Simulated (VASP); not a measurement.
Here is a VASP 6.6.1 calculation.

File POSCAR:

```
NbRh
1.0
    2.8420000000      0.0000000000      0.0000000000
    0.0000000000      2.8420000000      0.0000000000
    0.0000000000      0.0000000000      3.8090000000
Nb Rh
1 1
Direct
    0.0000000000      0.0000000000      0.0000000000
    0.5000000000      0.5000000000      0.5000000000
```

Contents of INCAR.step1:

```
SYSTEM = NbRh
PREC = Accurate
ENCUT = 520
ISMEAR = -1
SIGMA = 0.05
LREAL = .False.
LASPH = .True.
NELM = 80
NBANDS = 21
GGA = PE
ALGO = Normal
EDIFF = 1E-4
LWAVE = .True.
LCHARG = .False.
```

INCAR.step2

```
SYSTEM = NbRh
PREC = Accurate
ENCUT = 520
EDIFF = 1E-6
ISMEAR = -1
SIGMA = 0.05
LREAL = .False.
LASPH = .True.
NELM = 80
ALGO = Normal
ISIF = 2
LWAVE = .False.
LCHARG = .False.
METAGGA = R2SCAN
LMIXTAU = .True.
IVDW = 12
VDW_S6 = 1.0
VDW_S8 = 0.78981345
VDW_A1 = 0.49484001
VDW_A2 = 5.73083694
NBANDS = 21
ISTART = 1
```

Contents of KPOINTS:

```
regular mesh
0
Gamma
  8 8 6
  0 0 0
```

Potentials or basis: VASP PAW PBE potentials, release 64 (Nb_sv, Rh_pv).

The run is started by

```bash
$ cat potpaw_PBE.64/Nb_sv/POTCAR potpaw_PBE.64/Rh_pv/POTCAR > POTCAR
$ cp INCAR.step1 INCAR
$ mpirun -np 1 vasp_std > vasp.out
$ cp INCAR.step2 INCAR
$ mpirun -np 1 vasp_std > vasp.out
```

(1) Estimate the band gap on the k mesh.

(2) Estimate the pressure.

Results:

(1) none (metal or under the smearing width).

(2) 0.6 GPa.

Caveat: the PAW data sets were made with another functional, which shifts forces and pressure a little; pairwise dispersion overbinds metals, which lowers pressure and volume.

Run time: the r2SCAN+D3(BJ) single point behind this (2 atoms in its input) took 42 s of wall time on one MPI rank of Intel Xeon 6975P-C (Granite Rapids). The host was shared with other jobs, which can slow a run.
